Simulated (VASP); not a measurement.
# TiGeSb (P4/nmm) in VASP: notebook

The runs below take TiGeSb through single point, with PBEsol, LDA, r2SCAN.

All numbers are computed with VASP 6.6.1; they aren't measurements. Logs are shortened: lines on timing, memory, paths and dates and some standing lists are left out, and cuts for length are marked.

## Step 1: The cell of the first run

Symmetry: P4/nmm, No. 129, tetragonal system. The conventional cell has a = 3.702 Å, b = 3.702 Å, c = 8.214 Å, α = 90.00°, β = 90.00°, γ = 90.00°. Ti (site symmetry 4mm) has 4 Ge at 2.76 Å and 5 Sb at 2.85 to 3.01 Å and 4 Ti at 3.70 Å within 3.8 Å. Ge (site symmetry -4m2) has 4 Ge at 2.62 Å and 4 Ti at 2.76 Å within 3.5 Å. Within 3.8 Å of Sb (site symmetry 4mm) lie 5 Ti at 2.85 to 3.01 Å and 8 Sb at 3.23 to 3.70 Å and 4 Ge at 3.66 Å.

## Step 2: Single point, PBEsol

INCAR

```
SYSTEM = TiGeSb
ALGO = Normal
EDIFF = 1E-6
ENCUT = 500
GGA = PS
GGA_COMPAT = .False.
ISIF = 2
ISMEAR = 1
LASPH = .True.
LCHARG = .True.
LELF = .True.
LREAL = .False.
LVHAR = .True.
LWAVE = .False.
NBANDS = 40
NELM = 120
PREC = Accurate
SIGMA = 0.1
```

KPOINTS

```
k-points
0
Gamma
  6 6 3
  0 0 0
```

POSCAR

```
TiGeSb
1.0
    3.7022000000      0.0000000000      0.0000000000
    0.0000000000      3.7022000000      0.0000000000
    0.0000000000      0.0000000000      8.2137000000
Ti Ge Sb
2 2 2
Direct
    0.5000000000      0.0000000000      0.2487500000
    0.0000000000      0.5000000000      0.7512500000
    0.0000000000      0.0000000000      0.0000000000
    0.5000000000      0.5000000000      0.0000000000
    0.5000000000      0.0000000000      0.6155600000
    0.0000000000      0.5000000000      0.3844400000
```

Potentials or basis: VASP PAW PBE potentials, release 64 (Ti_sv, Ge_d, Sb).

The run is started by

```console
$ cat potpaw_PBE.64/Ti_sv/POTCAR potpaw_PBE.64/Ge_d/POTCAR potpaw_PBE.64/Sb/POTCAR > POTCAR
$ mpirun -np 1 vasp_std > vasp.out
```

OUTCAR:

```text
SYSTEM = TiGeSb
   EDIFF = 1E-6
   ENCUT = 500
   GGA = PS
   ISIF = 2
   ISMEAR = 1
   LASPH = .True.
   LREAL = .False.
   NELM = 120
   PREC = Accurate

 ion  position               nearest neighbor table
   1  0.500  0.000  0.249-   3 2.76   4 2.76   4 2.76   3 2.76   6 2.85   6 2.85   6 2.85   6 2.85
                             5 3.01
   2  0.000  0.500  0.751-   3 2.76   4 2.76   3 2.76   4 2.76   5 2.85   5 2.85   5 2.85   5 2.85
                             6 3.01
   3  0.000  0.000  0.000-   4 2.62   4 2.62   4 2.62   4 2.62   2 2.76   1 2.76   1 2.76   2 2.76

   4  0.500  0.500  0.000-   3 2.62   3 2.62   3 2.62   3 2.62   2 2.76   2 2.76   1 2.76   1 2.76

   5  0.500  0.000  0.616-   2 2.85   2 2.85   2 2.85   2 2.85   1 3.01   6 3.23   6 3.23   6 3.23
                             6 3.23
   6  0.000  0.500  0.384-   1 2.85   1 2.85   1 2.85   1 2.85   2 3.01   5 3.23   5 3.23   5 3.23
                             5 3.23

  LATTYP: Found a simple tetragonal cell.
 ALAT       =     3.7022000000
 C/A-ratio  =     2.2185997515

  Lattice vectors:

 A1 = (   3.7022000000,   0.0000000000,   0.0000000000)
 A2 = (   0.0000000000,   3.7022000000,   0.0000000000)
 A3 = (   0.0000000000,   0.0000000000,   8.2137000000)

Analysis of symmetry for initial positions (statically):
=====================================================================
 Subroutine PRICEL returns:
 Original cell was already a primitive cell.

 Routine SETGRP: Setting up the symmetry group for a
 simple tetragonal supercell.

 Subroutine GETGRP returns: Found 16 space group operations
 (whereof  8 operations were pure point group operations)
 out of a pool of 16 trial point group operations.

The static configuration has the point symmetry D_2d.
 The point group associated with its full space group is D_4h.

Analysis of symmetry for dynamics (positions and initial velocities):
=====================================================================
 Subroutine PRICEL returns:
 Original cell was already a primitive cell.

 Routine SETGRP: Setting up the symmetry group for a
 simple tetragonal supercell.

 Subroutine GETGRP returns: Found 16 space group operations
 (whereof  8 operations were pure point group operations)
 out of a pool of 16 trial point group operations.

The dynamic configuration has the point symmetry D_2d.
 The point group associated with its full space group is D_4h.

 Subroutine INISYM returns: Found 16 space group operations
 (whereof  8 operations are pure point group operations),
 and found     1 'primitive' translations

----------------------------------------------------------------------------------------

                                     Primitive cell

  volume of cell :     112.5793

  direct lattice vectors                    reciprocal lattice vectors
     3.702200000  0.000000000  0.000000000     0.270109665  0.000000000  0.000000000
     0.000000000  3.702200000  0.000000000     0.000000000  0.270109665  0.000000000
     0.000000000  0.000000000  8.213700000     0.000000000  0.000000000  0.121747812

  length of vectors
     3.702200000  3.702200000  8.213700000     0.270109665  0.270109665  0.121747812

  position of ions in fractional coordinates (direct lattice)
     0.500000000  0.000000000  0.248750000
     0.000000000  0.500000000  0.751250000
     0.000000000  0.000000000  0.000000000
     0.500000000  0.500000000  0.000000000
     0.500000000  0.000000000  0.615560000
     0.000000000  0.500000000  0.384440000

  ion indices of the primitive-cell ions
   primitive index   ion index
                 1           1
                 2           2
                 3           3
                 4           4
                 5           5
                 6           6

----------------------------------------------------------------------------------------

 KPOINTS: k-points

Automatic generation of k-mesh.
 Grid dimensions read from file:
 generate k-points for:    6    6    3

 Generating k-lattice:

  Cartesian coordinates                     Fractional coordinates (reciprocal lattice)
     0.045018277  0.000000000  0.000000000     0.166666667  0.000000000  0.000000000
     0.000000000  0.045018277  0.000000000     0.000000000  0.166666667  0.000000000
     0.000000000  0.000000000  0.040582604     0.000000000  0.000000000  0.333333333

  Length of vectors
     0.045018277  0.045018277  0.040582604

  Shift w.r.t. Gamma in fractional coordinates (k-lattice)
     0.000000000  0.000000000  0.000000000

 Subroutine IBZKPT returns following result:
 ===========================================

 Found     20 irreducible k-points:

 Following reciprocal coordinates:
            Coordinates               Weight
  0.000000  0.000000  0.000000      1.000000
  0.166667  0.000000  0.000000      4.000000
  0.333333  0.000000  0.000000      4.000000
  0.500000  0.000000  0.000000      2.000000
  0.166667  0.166667  0.000000      4.000000
  0.333333  0.166667  0.000000      8.000000
[... 12 lines left out ...]
  0.500000  0.333333  0.333333      8.000000
  0.500000  0.500000  0.333333      2.000000
   k-points           NKPTS =     20   k-points in BZ     NKDIM =     20   number of bands    NBANDS=     40
   number of dos      NEDOS =    301   number of ions     NIONS =      6
   total plane-waves  NPLWV =  47040
   dimension x,y,z NGX =    28 NGY =   28 NGZ =   60
   dimension x,y,z NGXF=    56 NGYF=   56 NGZF=  120
   ions per type =               2   2   2
   NGX,Y,Z   is equivalent  to a cutoff of  12.57, 12.57, 12.14 a.u.
   NGXF,Y,Z  is equivalent  to a cutoff of  25.15, 25.15, 24.29 a.u.
 SYSTEM =  TiGeSb
   PREC   = accura    normal or accurate (medium, high low for compatibility)
   ISTART =      0    job   : 0-new  1-cont  2-samecut
   ICHARG =      2    charge: 1-file 2-atom 10-const
   ISPIN  =      1    spin polarized calculation?
   LNONCOLLINEAR =      F non collinear calculations
   LSORBIT =      F    spin-orbit coupling
   LASPH  =      T    aspherical Exc in radial PAW
   ENCUT  =  500.0 eV  36.75 Ry    6.06 a.u.   6.75  6.75 14.98*2*pi/ulx,y,z
   NELM   =    120;   NELMIN=  2; NELMDL= -5     # of ELM steps
   EDIFF  = 0.1E-05   stopping-criterion for ELM
   LREAL  =      F    real-space projection
[... 7 lines left out ...]
   TEBEG  =    0.0;   TEEND  =   0.0 temperature during run
   PSTRESS=    0.0 pullay stress
   NELECT =      62.0000    total number of electrons
   NUPDOWN=      -1.0000    fix difference up-down
   EMIN   =  10.00;   EMAX   =-10.00  energy-range for DOS
   EFERMI =   0.00;   METHOD = LEGACY
   ISMEAR =     1;   SIGMA  =   0.10  broadening in eV -4-tet -1-fermi 0-gaus
   EFERMI_NEDOS =   21; number of points for ismear=-14 and -15
   IALGO  =     38    algorithm
   IMIX   =      4    mixing-type and parameters
     AMIX     =   0.40;   BMIX     =  1.00
     AMIX_MAG =   1.60;   BMIX_MAG =  1.00
  volume/ion in A,a.u.               =      18.76       126.62
  Fermi-wavevector in a.u.,A,eV,Ry     =   1.341897  2.535818 24.499843  1.800688
  Thomas-Fermi vector in A             =   2.470094
   LORBIT       =      0    0 simple, 1 ext, 2 COOP (PROOUT), +10 PAW based schemes
   GGA     = PS    functional components
   LHFCALC =     F    Hartree Fock is set to
   AEXX    =    0.0000 exact exchange contribution
   IVDW    =     0    specifies the selected vdW correction
   LEPSILON=     F    determine dielectric tensor
   LRPA    =     F    only Hartree local field effects (RPA)
 non-spin polarized calculation
 Methfessel and Paxton  Order N= 1 SIGMA  =   0.10
  energy-cutoff  :      500.00
  volume of cell :      112.58
 maximum number of plane-waves:      2888
 NGX is ok and might be reduce to    28
   NGX = 13   NGY = 13   NGZ = 29

 number of electron      61.9999985 magnetization

 Free energy of the ion-electron system (eV)
  ---------------------------------------------------
  ext. energy  EPLUGINS =         0.00000000
  ---------------------------------------------------
  free energy    TOTEN  =       -38.74761038 eV

  energy without entropy =      -38.74825695  energy(sigma->0) =      -38.74782590

 E-fermi :   8.8182     XC(G=0): -11.5403

 val. band max:        8.7551635038   @ k =   0.5000   0.0000   0.0000
 cond. band min:       8.8238812454   @ k =   0.1667   0.1667   0.0000
 fundamental gap:      0.0687177416
 Fermi energy:         8.8181570870

 k-point     1 :       0.0000    0.0000    0.0000
  band No.  band energies     occupation
      1     -47.7373      2.00000
      2     -47.7371      2.00000
      3     -24.1216      2.00000
      4     -24.1216      2.00000
      5     -24.1212      2.00000
      6     -24.1212      2.00000
[... 32 lines left out ...]
     39      12.1023      0.00000
     40      12.3609      0.00000

 k-point     2 :       0.1667    0.0000    0.0000
  band No.  band energies     occupation
      1     -47.7368      2.00000
      2     -47.7366      2.00000
      3     -24.1311      2.00000
      4     -24.1308      2.00000
      5     -24.1204      2.00000
      6     -24.1201      2.00000
[... 32 lines left out ...]
     39      12.3356      0.00000
     40      12.3716      0.00000

 k-point     3 :       0.3333    0.0000    0.0000
  band No.  band energies     occupation
      1     -47.7357      2.00000
      2     -47.7356      2.00000
      3     -24.1501      2.00000
      4     -24.1500      2.00000
      5     -24.1182      2.00000
      6     -24.1180      2.00000
[... 32 lines left out ...]
     39      12.4237      0.00000
     40      12.7197      0.00000

 k-point     4 :       0.5000    0.0000    0.0000
  band No.  band energies     occupation
      1     -47.7352      2.00000
      2     -47.7352      2.00000
      3     -24.1595      2.00000
      4     -24.1595      2.00000
      5     -24.1170      2.00000
      6     -24.1170      2.00000
[... 32 lines left out ...]
     39      11.7463      0.00000
     40      11.7463      0.00000
[... 600 lines left out ...]
     39      11.8949      0.00000
     40      12.5709      0.00000

 k-point    19 :       0.5000    0.3333    0.3333
  band No.  band energies     occupation
      1     -47.7336      2.00000
      2     -47.7336      2.00000
      3     -24.1548      2.00000
      4     -24.1548      2.00000
      5     -24.1442      2.00000
      6     -24.1442      2.00000
[... 32 lines left out ...]
     39      12.4435      0.00000
     40      12.4436      0.00000

 k-point    20 :       0.5000    0.5000    0.3333
  band No.  band energies     occupation
      1     -47.7331      2.00000
      2     -47.7331      2.00000
      3     -24.1538      2.00000
      4     -24.1538      2.00000
      5     -24.1526      2.00000
      6     -24.1526      2.00000
[... 32 lines left out ...]
     39      11.7923      0.00000
     40      11.7923      0.00000

------------------------ aborting loop because EDIFF is reached ----------------------------------------

  FORCE on cell =-STRESS in cart. coord.  units (eV):
  Direction    XX          YY          ZZ          XY          YZ          ZX
  --------------------------------------------------------------------------------------
  -------------------------------------------------------------------------------------
  Total       -1.7271753     -1.7271753     -1.8590068      0.0000000      0.0000000     -0.0000000
  in kB      -24.5803699    -24.5803699    -26.4565358      0.0000000      0.0000000     -0.0000000
  external PRESSURE =     -25.2057585 kB  Pullay stress =       0.0000000 kB

 VOLUME and BASIS-vectors are now :
 -----------------------------------------------------------------------------
  energy-cutoff  :      500.00
  volume of cell :      112.58
      direct lattice vectors                 reciprocal lattice vectors
     3.702200000  0.000000000  0.000000000     0.270109665  0.000000000  0.000000000
     0.000000000  3.702200000  0.000000000     0.000000000  0.270109665  0.000000000
     0.000000000  0.000000000  8.213700000     0.000000000  0.000000000  0.121747812

 POSITION                                       TOTAL-FORCE (eV/Angst)
 -----------------------------------------------------------------------------------
      1.85110      0.00000      2.04316         0.000000      0.000000     -0.127990
      0.00000      1.85110      6.17054        -0.000000      0.000000      0.127990
      0.00000      0.00000      0.00000         0.000000      0.000000      0.000000
      1.85110      1.85110      0.00000         0.000000     -0.000000      0.000000
      1.85110      0.00000      5.05603         0.000000      0.000000      0.028002
      0.00000      1.85110      3.15767         0.000000      0.000000     -0.028002
 -----------------------------------------------------------------------------------
    total drift:                                0.000000      0.000000      0.000000

  FREE ENERGIE OF THE ION-ELECTRON SYSTEM (eV)
  ---------------------------------------------------
  free  energy   TOTEN  =       -38.7476103827 eV

  energy  without entropy=      -38.7482569457  energy(sigma->0) =      -38.74782590
```

Wall time 89 s (1 thread of Intel Xeon 8481C, shared host); peak memory 0.25 GiB.

Results:

- Free energy: -38.7476 eV
- Pressure: -2.5 GPa
- Largest force: 0.128 eV/Å
- Band gap on the k mesh: zero (bands 31 and 32 overlap by 2.32 eV)

Forces on the atoms (eV/Å):
```
Ti   0.000  0.000 -0.128
Ti   0.000  0.000  0.128
Ge   0.000  0.000  0.000
Ge   0.000  0.000  0.000
Sb   0.000  0.000  0.028
Sb   0.000  0.000 -0.028
```

Levels at points of the mesh, in eV from the Fermi level:
```csv
k point,band 27,band 28,band 29,band 30,band 31,band 32,band 33,band 34,band 35,band 36
"(0.00, 0.00, 0.00)",-1.36,-1.36,-1.09,0.27,0.51,0.51,0.76,1.21,1.25,1.50
"(0.50, 0.00, 0.00)",-1.04,-1.04,-0.98,-0.98,-0.06,-0.06,1.71,1.71,2.15,2.15
"(0.50, 0.50, 0.00)",-2.31,-2.31,-2.14,-2.14,-1.29,-1.29,1.90,1.90,2.13,2.13
```

Caveat: the PAW data sets were made with another functional, which shifts forces and pressure a little; spin-orbit coupling is left out, which moves the levels of the heavy elements.

(Part 1 of 2 ends here.)

The gap in the log of VASP goes by the Fermi energy; the results here count the filled bands.